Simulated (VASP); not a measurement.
These are PBE GGA, VASP's PBE PAW potentials (set 64) (plane waves; VASP 6.6.1) values and carry that method's errors. For the first row: Run with 520 eV cut-off, 12×12×12 Γ-centred mesh, Gaussian smearing of 0.050 eV, potentials B N.

```tsv
system	energy (eV/atom)
BN (zinc blende)	-8.7255
B atom	-0.4635
N atom	-3.1240
```

Atoms are spin-polarised in a large box without symmetry, with the spin fixed by Hund's rule, and may not be in the lowest state of each functional; no zero-point energy is added.

### Question
What is the cohesive energy per atom of BN?

### Answer
The references average (1×(-0.4635) + 1×(-3.1240))/2 = -1.7938 eV, so the cohesive energy is -1.7938 − (-8.7255) = 6.932 eV/atom. Measured: 6.760 eV/atom at 0 K (as given by Daniel Mejia-Rodriguez et al., Physical Review B (2018), arXiv:1807.09216; static lattice: zero-point vibration energy added).
